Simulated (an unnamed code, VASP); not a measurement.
# Cross-check of ScAl3C3 between VASP and the unnamed code, part 2 of 2

Aim: how closely do two programs agree when they are given the same cell, functional and k mesh? The cell is taken from a series of runs on this material, whose earlier steps may have relaxed, scaled, displaced or heated it; both programs get it as it stands.

VASP 6.6.1 and the unnamed code.

So far. Step 2 (unnamed code: single point, PBEsol): The run ends at a pressure of -2.48 GPa, with forces up to 0.28 eV/Å.

## (3) VASP: single point, PBEsol

Level of this step: PBEsol; plane waves and PAW (Sc_sv, Al, C) (VASP).

The same cell, functional, mesh and smearing now go to VASP, with its own data sets and cutoff.

Lines of VASP's logs that name or quote its potential files are left out.

Input file INCAR:

```
SYSTEM = ScAl3C3
PREC = Accurate
ENCUT = 520
EDIFF = 1E-06
NELM = 100
ISMEAR = -1
SIGMA = 0.02
LREAL = .FALSE.
ALGO = Normal
GGA = PS
NBANDS = 46
LASPH = .TRUE.
LORBIT = 11
LWAVE = .FALSE.
LCHARG = .FALSE.
KPAR = 4
ISIF = 2
```

Input file POSCAR:

```
ScAl3C3
1.0
    3.3550000000      0.0000000000      0.0000000000
   -1.6775000000      2.9055152297      0.0000000000
    0.0000000000      0.0000000000     16.7760000000
Sc Al C
2 6 6
Direct
    0.0000000000      0.0000000000      0.5000000000
    0.0000000000      0.0000000000      0.0000000000
    0.6666666667      0.3333333333      0.2500000000
    0.3333333333      0.6666666667      0.7500000000
    0.6666666667      0.3333333333      0.8707000000
    0.3333333333      0.6666666667      0.3707000000
    0.6666666667      0.3333333333      0.6293000000
    0.3333333333      0.6666666667      0.1293000000
    0.6666666667      0.3333333333      0.4124000000
    0.3333333333      0.6666666667      0.9124000000
    0.6666666667      0.3333333333      0.0876000000
    0.3333333333      0.6666666667      0.5876000000
    0.6666666667      0.3333333333      0.7500000000
    0.3333333333      0.6666666667      0.2500000000
```

Input file KPOINTS:

```
Automatic mesh
0
Gamma
6 6 1
0 0 0
```

The projector-augmented-wave data sets are Sc_sv, Al and C (PBE family, release 64).

Command:

```console
$ mpirun -np 4 vasp_std
```

Numbers of over 12 decimals in the logs are rounded to 6 here.

The program printed:

```text
[banner, memory and clock lines left out]
running    4 mpi-ranks, on    1 nodes
 distrk:  each k-point on    1 cores,    4 groups
 distr:  one band on    1 cores,    1 groups

 POSCAR found type information on POSCAR ScAlC
 POSCAR found :  3 types and      14 ions
|                                                                             |
|               ----> ADVICE to this user running VASP <----                  |
|                                                                             |
|     You enforced a specific xc type in the INCAR file but a different       |
|     [... a line on the potential file left out ...]
|     I HOPE YOU KNOW WHAT YOU ARE DOING!                                     |
|                                                                             |

 LDA part: xc-table for (Slater+PW92), standard interpolation
 POSCAR, INCAR and KPOINTS ok, starting setup
 FFT: planning ... GRIDC
 FFT: planning ... GRID_SOFT
 FFT: planning ... GRID
 WAVECAR not read
 entering main loop
       N       E                     dE             d eps       ncg     rms          rms(c)
DAV:   1     0.622629731320E+03    0.62263E+03   -0.25824E+04   644   0.131E+03
DAV:   2    -0.133492428304E+02   -0.63598E+03   -0.60622E+03   652   0.417E+02
DAV:   3    -0.112367107167E+03   -0.99018E+02   -0.93442E+02  1106   0.135E+02
DAV:   4    -0.118266997113E+03   -0.58999E+01   -0.58678E+01  1064   0.357E+01
DAV:   5    -0.118360593982E+03   -0.93597E-01   -0.93408E-01  1048   0.606E+00    0.227E+01
DAV:   6    -0.100837444491E+03    0.17523E+02   -0.66096E+01   984   0.381E+01    0.751E+00
DAV:   7    -0.100954165500E+03   -0.11672E+00   -0.63491E+00  1016   0.114E+01    0.535E+00
DAV:   8    -0.100797133708E+03    0.15703E+00   -0.38107E-01   968   0.409E+00    0.128E+00
DAV:   9    -0.100788054348E+03    0.90794E-02   -0.52032E-02   976   0.124E+00    0.446E-01
DAV:  10    -0.100784962986E+03    0.30914E-02   -0.12356E-02   920   0.515E-01    0.244E-01
DAV:  11    -0.100785187713E+03   -0.22473E-03   -0.88221E-03  1016   0.547E-01    0.114E-01
DAV:  12    -0.100784930022E+03    0.25769E-03   -0.13588E-03  1048   0.195E-01    0.537E-02
DAV:  13    -0.100784909154E+03    0.20867E-04   -0.41953E-04   960   0.800E-02    0.194E-02
DAV:  14    -0.100784906978E+03    0.21762E-05   -0.30166E-05  1040   0.525E-02    0.708E-03
DAV:  15    -0.100784906222E+03    0.75666E-06   -0.52526E-06   728   0.119E-02
   1 F= -.10078491E+03 E0= -.10078378E+03  d E =-.225600E-02
```

From OUTCAR (step 3):

```text
ion  position               nearest neighbor table
   1  0.000  0.000  0.500-   9 2.43  12 2.43   9 2.43  12 2.43   9 2.43  12 2.43   6 2.91   7 2.91
                             6 2.91   7 2.91   7 2.91   6 2.91
   2  0.000  0.000  0.000-  10 2.43  11 2.43  11 2.43  10 2.43  11 2.43  10 2.43   5 2.91   8 2.91
                             8 2.91   5 2.91   5 2.91   8 2.91
   3  0.667  0.333  0.250-  14 1.94  14 1.94  14 1.94   8 2.80   6 2.80   8 2.80   6 2.80   6 2.80
                             8 2.80
   4  0.333  0.667  0.750-  13 1.94  13 1.94  13 1.94   7 2.80   5 2.80   7 2.80   5 2.80   5 2.80
                             7 2.80
   5  0.667  0.333  0.871-  13 2.02  10 2.06  10 2.06  10 2.06   4 2.80   4 2.80   4 2.80   2 2.91
                             2 2.91   2 2.91
   6  0.333  0.667  0.371-  14 2.02   9 2.06   9 2.06   9 2.06   3 2.80   3 2.80   3 2.80   1 2.91
                             1 2.91   1 2.91
   7  0.667  0.333  0.629-  13 2.02  12 2.06  12 2.06  12 2.06   4 2.80   4 2.80   4 2.80   1 2.91
                             1 2.91   1 2.91
   8  0.333  0.667  0.129-  14 2.02  11 2.06  11 2.06  11 2.06   3 2.80   3 2.80   3 2.80   2 2.91
                             2 2.91   2 2.91
   9  0.667  0.333  0.412-   6 2.06   6 2.06   6 2.06   1 2.43   1 2.43   1 2.43
  10  0.333  0.667  0.912-   5 2.06   5 2.06   5 2.06   2 2.43   2 2.43   2 2.43
  11  0.667  0.333  0.088-   8 2.06   8 2.06   8 2.06   2 2.43   2 2.43   2 2.43
  12  0.333  0.667  0.588-   7 2.06   7 2.06   7 2.06   1 2.43   1 2.43   1 2.43
  13  0.667  0.333  0.750-   4 1.94   4 1.94   4 1.94   7 2.02   5 2.02
  14  0.333  0.667  0.250-   3 1.94   3 1.94   3 1.94   8 2.02   6 2.02

  LATTYP: Found a hexagonal cell.
 ALAT       =     3.3550000000
 C/A-ratio  =     5.0002980626

 Subroutine GETGRP returns: Found 24 space group operations
 (whereof 12 operations were pure point group operations)

The static configuration has the point symmetry D_3d.
 The point group associated with its full space group is D_6h.

 Found      7 irreducible k-points:

   k-points           NKPTS =      7   k-points in BZ     NKDIM =      7   number of bands    NBANDS=     46

   dimension x,y,z NGX =    28 NGY =   28 NGZ =  126
   dimension x,y,z NGXF=    56 NGYF=   56 NGZF=  252

   ENCUT  =  520.0 eV  38.22 Ry    6.18 a.u.   6.24  6.24 31.19*2*pi/ulx,y,z

   NELECT =      64.0000    total number of electrons

 k-points in reciprocal lattice and weights: Automatic mesh
   0.00000000  0.00000000  0.00000000       0.028
   0.16666667  0.00000000  0.00000000       0.167
   0.33333333  0.00000000  0.00000000       0.167
   0.50000000 -0.00000000  0.00000000       0.083
   0.16666667  0.16666667  0.00000000       0.167
   0.33333333  0.16666667  0.00000000       0.333
   0.33333333  0.33333333  0.00000000       0.056

 average (electrostatic) potential at core
       1 -43.0496       2 -43.0496       3 -71.9601       4 -71.9601       5 -71.9851
       6 -71.9851       7 -71.9851       8 -71.9851       9 -46.3449      10 -46.3449
      11 -46.3449      12 -46.3449      13 -46.0594      14 -46.0594

 E-fermi :   7.3202

 k-point     1 :       0.0000    0.0000    0.0000
  band No.  band energies     occupation
    ...
     27       6.0521      2.00000
     28       6.8906      2.00000
     29       6.8906      2.00000
     30       7.0255      2.00000
     31       7.0255      2.00000
     32       7.3879      0.06563
     33       9.0703      0.00000
     34       9.3577      0.00000
     35       9.3577      0.00000
     36       9.3611      0.00000
    ...

 k-point     2 :       0.1667    0.0000    0.0000
  band No.  band energies     occupation
    ...
     28       5.9691      2.00000
     29       6.2309      2.00000
     30       6.2693      2.00000
     31       6.5637      2.00000
     32       6.9188      2.00000
     33       8.7774      0.00000
     34       8.9119      0.00000
     35       9.7066      0.00000
     36       9.9588      0.00000
     37       9.9653      0.00000
    ...

 k-point     3 :       0.3333    0.0000    0.0000
  band No.  band energies     occupation
    ...
     28       5.6533      2.00000
     29       5.6955      2.00000
     30       5.9520      2.00000
     31       6.0694      2.00000
     32       6.1339      2.00000
     33       7.7401      0.00000
     34       8.0249      0.00000
     35       9.7541      0.00000
     36      10.2741      0.00000
     37      10.6898      0.00000
    ...

  Total       -1.7379908     -1.7379908     -3.3432442      0.0000000     -0.0000000      0.0000000
  in kB      -17.0276202    -17.0276202    -32.7547721      0.0000000     -0.0000000      0.0000000
  external PRESSURE =     -22.2700042 kB  Pullay stress =       0.0000000 kB

  energy-cutoff  :      520.00
  volume of cell :      163.53
      direct lattice vectors                 reciprocal lattice vectors
     3.355000000  0.000000000  0.000000000     0.298062593  0.172086518  0.000000000
    -1.677500000  2.905515230  0.000000000     0.000000000  0.344173037  0.000000000
     0.000000000  0.000000000 16.776000000     0.000000000  0.000000000  0.059608965

 POSITION                                       TOTAL-FORCE (eV/Angst)
 -----------------------------------------------------------------------------------
      0.00000      0.00000      8.38800         0.000000     -0.000000     -0.000000
      0.00000      0.00000      0.00000         0.000000     -0.000000     -0.000000
      1.67750      0.96851      4.19400         0.000000      0.000000     -0.000000
     -0.00000      1.93701     12.58200        -0.000000     -0.000000     -0.000000
      1.67750      0.96851     14.60686         0.000000     -0.000000      0.025357
     -0.00000      1.93701      6.21886         0.000000     -0.000000      0.025357
      1.67750      0.96851     10.55714        -0.000000     -0.000000     -0.025357
     -0.00000      1.93701      2.16914         0.000000      0.000000     -0.025357
      1.67750      0.96851      6.91842        -0.000000      0.000000      0.255768
     -0.00000      1.93701     15.30642         0.000000     -0.000000      0.255768
      1.67750      0.96851      1.46958        -0.000000      0.000000     -0.255768
     -0.00000      1.93701      9.85758        -0.000000     -0.000000     -0.255768
      1.67750      0.96851     12.58200         0.000000      0.000000     -0.000000
     -0.00000      1.93701      4.19400         0.000000     -0.000000     -0.000000
 -----------------------------------------------------------------------------------
    total drift:                                0.000000      0.000000      0.000000

  FREE ENERGIE OF THE ION-ELECTRON SYSTEM (eV)
  ---------------------------------------------------
  free  energy   TOTEN  =      -100.7849062216 eV

  energy  without entropy=     -100.7826502247  energy(sigma->0) =     -100.78377822

 total charge
# of ion       s       p       d       tot
------------------------------------------
    1        2.198   6.215   1.094   9.507
    2        2.198   6.215   1.094   9.507
    3        0.397   0.438   0.000   0.836
    4        0.397   0.438   0.000   0.836
    5        0.370   0.437   0.000   0.807
    6        0.370   0.437   0.000   0.807
    7        0.370   0.437   0.000   0.807
    8        0.370   0.437   0.000   0.807
    9        0.836   1.526   0.000   2.362
   10        0.836   1.526   0.000   2.362
   11        0.836   1.526   0.000   2.362
   12        0.836   1.526   0.000   2.362
   13        0.840   1.680   0.000   2.520
   14        0.840   1.680   0.000   2.520
--------------------------------------------------
tot         11.698  24.519   2.189  38.405

[... 3 further parts left out ...]
```

The run ends at a pressure of -2.23 GPa, with forces up to 0.26 eV/Å.

## (4) Differences

Known differences besides the potentials themselves: the cutoff is 420 eV in the unnamed code and 520 eV in VASP; the unnamed code makes its cores anew for this functional, VASP keeps those of its PBE data sets. Total energies have different zeros and are not compared.

Both answers:

| quantity | unnamed code | VASP | difference |
| --- | --- | --- | --- |
| pressure (GPa) | -2.48 | -2.23 | -0.25 |

Forces on 7 of the 14 atoms, those with the largest forces and the largest differences (eV/Å; atoms numbered as in POSCAR):

| atom | unnamed code x, y, z | VASP x, y, z |
| --- | --- | --- |
| Al5 | 0.000, 0.000, 0.034 | 0.000, 0.000, 0.025 |
| Al6 | 0.000, 0.000, 0.034 | 0.000, 0.000, 0.025 |
| Al7 | 0.000, 0.000, -0.034 | 0.000, 0.000, -0.025 |
| C9 | 0.000, 0.000, 0.283 | 0.000, 0.000, 0.256 |
| C10 | 0.000, 0.000, 0.283 | 0.000, 0.000, 0.256 |
| C11 | 0.000, 0.000, -0.283 | 0.000, 0.000, -0.256 |
| C12 | 0.000, 0.000, -0.283 | 0.000, 0.000, -0.256 |

The forces differ by 8.8 meV/Å r.m.s., which is 11.1 % of the r.m.s. force of 0.08 eV/Å (both taken over all components).

## (5) Outcome

```yaml
r_m_s_force_difference_single_point_pbesol: 8.8 meV/Å
```

**Reading.** The r.m.s. force difference is 8.8 meV/Å (single point, PBEsol), within the 12 meV/Å picked in this series as the mark of a large difference. Such differences can come from data sets, numerical settings and the points named under the comparisons, not from the functional's error against experiment.

[Lines on the potential files, build, host, timing and source positions are cut from VASP's logs without a mark.]

[Logs are printed without paths, hosts, clocks, repeated set-up lines and the standing remarks that a program may print on its own settings, such as how far it seeks lower states.]

[Hosts, paths, dates, database ids (printed as entryN), source tags and the programs' standing remarks are cut or masked in the printed files.]
